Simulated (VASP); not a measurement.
# TaRu (P4mm) in VASP: single point with r2SCAN

Aim: the single point of TaRu with r2SCAN.

Program: VASP 6.6.1. These are calculated values, not measurements. Logs are shortened: lines on timing, memory, paths and dates and some standing lists are left out, and cuts for length are marked.

**1. The cell of the first run**

Symmetry: P4mm, No. 99, tetragonal system. The conventional cell has a = 3.053 Å, b = 3.053 Å, c = 3.389 Å, α = 90.00°, β = 90.00°, γ = 90.00°. Ta (site symmetry 4mm) has 8 Ru at 2.71 to 2.78 Å and 6 Ta at 3.05 to 3.39 Å within 3.6 Å. Ru (site symmetry 4mm) has 8 Ta at 2.71 to 2.78 Å and 6 Ru at 3.05 to 3.39 Å within 3.6 Å.

**2. Single point, r2SCAN (all Ta atoms moved +0.062 Å, as atom 1 along Cartesian [0 0 1])**

File POSCAR:

```
TaRu
1.0
    3.0530000000      0.0000000000      0.0000000000
    0.0000000000      3.0530000000      0.0000000000
    0.0000000000      0.0000000000      3.3890000000
Ta Ru
1 1
Direct
    0.5000000000      0.5000000000      0.5184420183
    0.0000000000      0.0000000000      0.0000000000
```

File INCAR.step1:

```
PREC = Accurate
ENCUT = 620
ISMEAR = 0
SIGMA = 0.15
LREAL = False
LASPH = True
NELM = 120
NBANDS = 22
GGA = PE
ALGO = Normal
EDIFF = 1E-5
LWAVE = True
LCHARG = False
GGA_COMPAT = False
```

File INCAR.step2:

```
PREC = Accurate
ENCUT = 620
EDIFF = 1E-6
ISMEAR = 0
SIGMA = 0.15
LREAL = False
LASPH = True
NELM = 120
ALGO = Normal
ISIF = 2
LWAVE = False
LCHARG = False
METAGGA = R2SCAN
LMIXTAU = True
NBANDS = 22
ISTART = 1
GGA_COMPAT = False
```

File KPOINTS:

```
Automatic mesh
0
Gamma
  16 16 14
```

Potentials or basis: VASP PAW PBE potentials, release 64 (Ta_sv_GW, Ru_sv).

Launch:

```bash
cat potpaw_PBE.64/Ta_sv_GW/POTCAR potpaw_PBE.64/Ru_sv/POTCAR > POTCAR
cp INCAR.step1 INCAR
mpirun -np 1 vasp_std > vasp.out
cp INCAR.step2 INCAR
mpirun -np 1 vasp_std > vasp.out
```

OUTCAR:

```text
PREC = Accurate
   ENCUT = 620
   EDIFF = 1E-6
   ISMEAR = 0
   LREAL = False
   LASPH = True
   NELM = 120
   ISIF = 2
   METAGGA = R2SCAN
   ISTART = 1

 ion  position               nearest neighbor table
   1  0.500  0.500  0.518-   2 2.71   2 2.71   2 2.71   2 2.71   2 2.78   2 2.78   2 2.78   2 2.78

   2  0.000  0.000  0.000-   1 2.71   1 2.71   1 2.71   1 2.71   1 2.78   1 2.78   1 2.78   1 2.78

  LATTYP: Found a simple tetragonal cell.
 ALAT       =     3.0530000000
 C/A-ratio  =     1.1100556829

  Lattice vectors:

 A1 = (   3.0530000000,   0.0000000000,   0.0000000000)
 A2 = (   0.0000000000,   3.0530000000,   0.0000000000)
 A3 = (   0.0000000000,   0.0000000000,   3.3890000000)

Analysis of symmetry for initial positions (statically):
=====================================================================
 Subroutine PRICEL returns:
 Original cell was already a primitive cell.

 Routine SETGRP: Setting up the symmetry group for a
 simple tetragonal supercell.

 Subroutine GETGRP returns: Found  8 space group operations
 (whereof  8 operations were pure point group operations)
 out of a pool of 16 trial point group operations.

The static configuration has the point symmetry C_4v.

Analysis of symmetry for dynamics (positions and initial velocities):
=====================================================================
 Subroutine PRICEL returns:
 Original cell was already a primitive cell.

 Routine SETGRP: Setting up the symmetry group for a
 simple tetragonal supercell.

 Subroutine GETGRP returns: Found  8 space group operations
 (whereof  8 operations were pure point group operations)
 out of a pool of 16 trial point group operations.

The dynamic configuration has the point symmetry C_4v.

 Subroutine INISYM returns: Found  8 space group operations
 (whereof  8 operations are pure point group operations),
 and found     1 'primitive' translations

----------------------------------------------------------------------------------------

                                     Primitive cell

  volume of cell :      31.5882

  direct lattice vectors                    reciprocal lattice vectors
     3.053000000  0.000000000  0.000000000     0.327546675  0.000000000  0.000000000
     0.000000000  3.053000000  0.000000000     0.000000000  0.327546675  0.000000000
     0.000000000  0.000000000  3.389000000     0.000000000  0.000000000  0.295072293

  length of vectors
     3.053000000  3.053000000  3.389000000     0.327546675  0.327546675  0.295072293

  position of ions in fractional coordinates (direct lattice)
     0.500000000  0.500000000  0.518442018
     0.000000000  0.000000000  0.000000000

  ion indices of the primitive-cell ions
   primitive index   ion index
                 1           1
                 2           2

----------------------------------------------------------------------------------------

 KPOINTS: Automatic mesh

Automatic generation of k-mesh.
 Grid dimensions read from file:
 generate k-points for:   16   16   14

 Generating k-lattice:

  Cartesian coordinates                     Fractional coordinates (reciprocal lattice)
     0.020471667  0.000000000  0.000000000     0.062500000  0.000000000  0.000000000
     0.000000000  0.020471667  0.000000000     0.000000000  0.062500000  0.000000000
     0.000000000  0.000000000  0.021076592     0.000000000  0.000000000  0.071428571

  Length of vectors
     0.020471667  0.020471667  0.021076592

  Shift w.r.t. Gamma in fractional coordinates (k-lattice)
     0.000000000  0.000000000  0.000000000

 Subroutine IBZKPT returns following result:
 ===========================================

 Found    360 irreducible k-points:

 Following reciprocal coordinates:
            Coordinates               Weight
  0.000000  0.000000  0.000000      1.000000
  0.062500  0.000000  0.000000      4.000000
  0.125000  0.000000  0.000000      4.000000
  0.187500  0.000000  0.000000      4.000000
  0.250000  0.000000  0.000000      4.000000
  0.312500  0.000000  0.000000      4.000000
[... 16 lines left out ...]
  0.437500  0.125000  0.000000      8.000000
  0.500000  0.125000  0.000000      4.000000
 [... further k-points ...]
   k-points           NKPTS =    360   k-points in BZ     NKDIM =    360   number of bands    NBANDS=     22
   number of dos      NEDOS =    301   number of ions     NIONS =      2
   total plane-waves  NPLWV =  21952
   dimension x,y,z NGX =    28 NGY =   28 NGZ =   28
   dimension x,y,z NGXF=    56 NGYF=   56 NGZF=   56
   ions per type =               1   1
   NGX,Y,Z   is equivalent  to a cutoff of  15.25, 15.25, 13.74 a.u.
   NGXF,Y,Z  is equivalent  to a cutoff of  30.49, 30.49, 27.47 a.u.
 SYSTEM =  unknown system
   PREC   = accura    normal or accurate (medium, high low for compatibility)
   ISTART =      1    job   : 0-new  1-cont  2-samecut
   ICHARG =      0    charge: 1-file 2-atom 10-const
   ISPIN  =      1    spin polarized calculation?
   LNONCOLLINEAR =      F non collinear calculations
   LSORBIT =      F    spin-orbit coupling
   LASPH  =      T    aspherical Exc in radial PAW
   ENCUT  =  620.0 eV  45.57 Ry    6.75 a.u.   6.20  6.20  6.88*2*pi/ulx,y,z
   NELM   =    120;   NELMIN=  2; NELMDL=  0     # of ELM steps
   EDIFF  = 0.1E-05   stopping-criterion for ELM
   LREAL  =      F    real-space projection
   EDIFFG = 0.1E-04   stopping-criterion for IOM
   NSW    =      0    number of steps for IOM
   IBRION =     -1    ionic relax: 0-MD 1-quasi-New 2-CG
   NFREE  =      0    steps in history (QN), initial steepest desc. (CG)
   ISIF   =      2    stress and relaxation
   ISYM   =      2    0-nonsym 1-usesym 2-fastsym
   POTIM  = 0.5000    time-step for ionic-motion
   TEBEG  =    0.0;   TEEND  =   0.0 temperature during run
   PSTRESS=    0.0 pullay stress
   NELECT =      29.0000    total number of electrons
   NUPDOWN=      -1.0000    fix difference up-down
   EMIN   =  10.00;   EMAX   =-10.00  energy-range for DOS
   EFERMI =   0.00;   METHOD = LEGACY
   ISMEAR =     0;   SIGMA  =   0.15  broadening in eV -4-tet -1-fermi 0-gaus
   EFERMI_NEDOS =   21; number of points for ismear=-14 and -15
   IALGO  =     38    algorithm
   IMIX   =      4    mixing-type and parameters
     AMIX     =   0.40;   BMIX     =  1.00
     AMIX_MAG =   1.60;   BMIX_MAG =  1.00
  volume/ion in A,a.u.               =      15.79       106.58
  Fermi-wavevector in a.u.,A,eV,Ry     =   1.591106  3.006754 34.444757  2.531618
  Thomas-Fermi vector in A             =   2.689698
   LORBIT       =      0    0 simple, 1 ext, 2 COOP (PROOUT), +10 PAW based schemes
   METAGGA = R2SCAN    functional components
   LHFCALC =     F    Hartree Fock is set to
   AEXX    =    0.0000 exact exchange contribution
   IVDW    =     0    specifies the selected vdW correction
   LEPSILON=     F    determine dielectric tensor
   LRPA    =     F    only Hartree local field effects (RPA)
 non-spin polarized calculation
 Gauss-broadening in eV      SIGMA  =   0.15
  energy-cutoff  :      620.00
  volume of cell :       31.59
 maximum number of plane-waves:      1140
 NGX is ok and might be reduce to    28
   NGX = 13   NGY = 13   NGZ = 13

 number of electron      28.9999996 magnetization

 Free energy of the ion-electron system (eV)
  ---------------------------------------------------
  ext. energy  EPLUGINS =         0.00000000
  ---------------------------------------------------
  free energy    TOTEN  =       -77.26720698 eV

  energy without entropy =      -77.24770718  energy(sigma->0) =      -77.25745708

 E-fermi :  13.1717     XC(G=0): -14.7497

 val. band max:       13.1689736929   @ k =   0.4375   0.1250   0.2143
 cond. band min:      13.1728157397   @ k =   0.2500   0.0625   0.0000
 fundamental gap:      0.0038420467
 Fermi energy:        13.1716873632

 k-point     1 :       0.0000    0.0000    0.0000
  band No.  band energies     occupation
      1     -62.0251      2.00000
      2     -57.3978      2.00000
      3     -31.2416      2.00000
      4     -31.2052      2.00000
      5     -31.2052      2.00000
      6     -23.0222      2.00000
[... 14 lines left out ...]
     21      22.8401      0.00000
     22      22.8401      0.00000

 k-point     2 :       0.0625    0.0000    0.0000
  band No.  band energies     occupation
      1     -62.0245      2.00000
      2     -57.3970      2.00000
      3     -31.2404      2.00000
      4     -31.2116      2.00000
      5     -31.2043      2.00000
      6     -23.0221      2.00000
[... 14 lines left out ...]
     21      22.5041      0.00000
     22      23.2244      0.00000

 k-point     3 :       0.1250    0.0000    0.0000
  band No.  band energies     occupation
      1     -62.0227      2.00000
      2     -57.3950      2.00000
      3     -31.2368      2.00000
      4     -31.2296      2.00000
      5     -31.2017      2.00000
      6     -23.0217      2.00000
[... 14 lines left out ...]
     21      21.8246      0.00000
     22      24.1923      0.00000

 k-point     4 :       0.1875    0.0000    0.0000
  band No.  band energies     occupation
      1     -62.0201      2.00000
      2     -57.3919      2.00000
      3     -31.2565      2.00000
      4     -31.2316      2.00000
      5     -31.1977      2.00000
      6     -23.0375      2.00000
[... 14 lines left out ...]
     21      23.2316      0.00000
     22      25.4781      0.00000

 k-point     5 :       0.2500    0.0000    0.0000
  band No.  band energies     occupation
      1     -62.0170      2.00000
      2     -57.3883      2.00000
      3     -31.2881      2.00000
      4     -31.2254      2.00000
      5     -31.1931      2.00000
      6     -23.1320      2.00000
[... 417 lines left out ...]
 k-point    22 :       0.3750    0.1250    0.0000
  band No.  band energies     occupation
      1     -62.0093      2.00000
      2     -57.3782      2.00000
      3     -31.3462      2.00000
      4     -31.2132      2.00000
      5     -31.2099      2.00000
      6     -23.2897      2.00000
[... 14 lines left out ...]
     21      27.0201      0.00000
     22      27.6372      0.00000

 k-point    23 :       0.4375    0.1250    0.0000
  band No.  band energies     occupation
      1     -62.0076      2.00000
      2     -57.3761      2.00000
      3     -31.3643      2.00000
      4     -31.2110      2.00000
      5     -31.2066      2.00000
      6     -23.3396      2.00000
[... 14 lines left out ...]
     21      27.2600      0.00000
     22      27.7968      0.00000

 k-point    24 :       0.5000    0.1250    0.0000
  band No.  band energies     occupation
      1     -62.0070      2.00000
      2     -57.3753      2.00000
      3     -31.3706      2.00000
      4     -31.2102      2.00000
      5     -31.2055      2.00000
      6     -23.3571      2.00000
[... 14 lines left out ...]
     21      27.4170      0.00000
     22      27.4308      0.00000

 [... further k-points ...]
[... 5 lines left out ...]
  --------------------------------------------------------------------------------------
  -------------------------------------------------------------------------------------
  Total       -0.3313205     -0.3313205     -0.0988927      0.0000000      0.0000000     -0.0000000
  in kB      -16.8048150    -16.8048150     -5.0159099      0.0000000      0.0000000     -0.0000000
  external PRESSURE =     -12.8751800 kB  Pullay stress =       0.0000000 kB

 VOLUME and BASIS-vectors are now :
 -----------------------------------------------------------------------------
  energy-cutoff  :      620.00
  volume of cell :       31.59
      direct lattice vectors                 reciprocal lattice vectors
     3.053000000  0.000000000  0.000000000     0.327546675  0.000000000  0.000000000
     0.000000000  3.053000000  0.000000000     0.000000000  0.327546675  0.000000000
     0.000000000  0.000000000  3.389000000     0.000000000  0.000000000  0.295072293

 POSITION                                       TOTAL-FORCE (eV/Angst)
 -----------------------------------------------------------------------------------
      1.52650      1.52650      1.75700         0.000000     -0.000000     -0.324266
      0.00000      0.00000      0.00000        -0.000000      0.000000      0.324266
 -----------------------------------------------------------------------------------
    total drift:                               -0.000000      0.000000     -0.000004

  FREE ENERGIE OF THE ION-ELECTRON SYSTEM (eV)
  ---------------------------------------------------
  free  energy   TOTEN  =       -77.2672069813 eV

  energy  without entropy=      -77.2477071801  energy(sigma->0) =      -77.25745708
```

It took 14 min on 1 thread of Intel Xeon Platinum 8259CL at 2.50GHz (Skylake/Cascade Lake), shared host; peak memory 0.46 GiB.

What came out:

```yaml
Free_energy: -77.2672 eV
Pressure: -1.3 GPa
Largest_force: 0.324 eV/Å
Band_gap_on_the_k_mesh: zero (an odd number of electrons rules out a gap without spin polarisation)
```

Forces on the atoms (eV/Å):
```
Ta   0.000  0.000 -0.324
Ru   0.000  0.000  0.324
```

Stress tensor (GPa, compression positive):
```
-1.68  0.00  0.00
 0.00 -1.68  0.00
 0.00  0.00 -0.50
```

Levels at points of the mesh, in eV from the Fermi level:
| k point | band 10 | band 11 | band 12 | band 13 | band 14 | band 15 | band 16 | band 17 | band 18 | band 19 |
| --- | --- | --- | --- | --- | --- | --- | --- | --- | --- | --- |
| (0.00, 0.00, 0.00) | -6.14 | -5.92 | -2.54 | -2.54 | -1.70 | 0.53 | 1.87 | 4.50 | 4.53 | 4.53 |
| (0.50, 0.00, 0.00) | -4.68 | -3.79 | -2.96 | -2.26 | -1.97 | -1.42 | -0.68 | 0.60 | 1.76 | 2.56 |
| (0.50, 0.50, 0.00) | -6.17 | -4.82 | -4.82 | 0.34 | 1.21 | 1.21 | 1.22 | 3.06 | 4.70 | 4.70 |
| (0.00, 0.00, 0.50) | -5.19 | -4.11 | -2.58 | -2.03 | -2.03 | -1.04 | -0.01 | 0.83 | 0.83 | 3.25 |
| (0.50, 0.00, 0.50) | -6.04 | -3.73 | -3.66 | -0.85 | 0.32 | 0.37 | 0.71 | 1.19 | 4.46 | 4.46 |
| (0.50, 0.50, 0.50) | -3.74 | -3.74 | -3.38 | -2.74 | -2.74 | -0.34 | 0.38 | 4.03 | 5.34 | 7.99 |

Caveat: the cell differs from its parent crystal (all Ta atoms moved +0.062 Å, as atom 1 along Cartesian [0 0 1]); the PAW data sets were made with another functional, which shifts forces and pressure a little; spin-orbit coupling is left out, which moves the levels of the heavy elements.
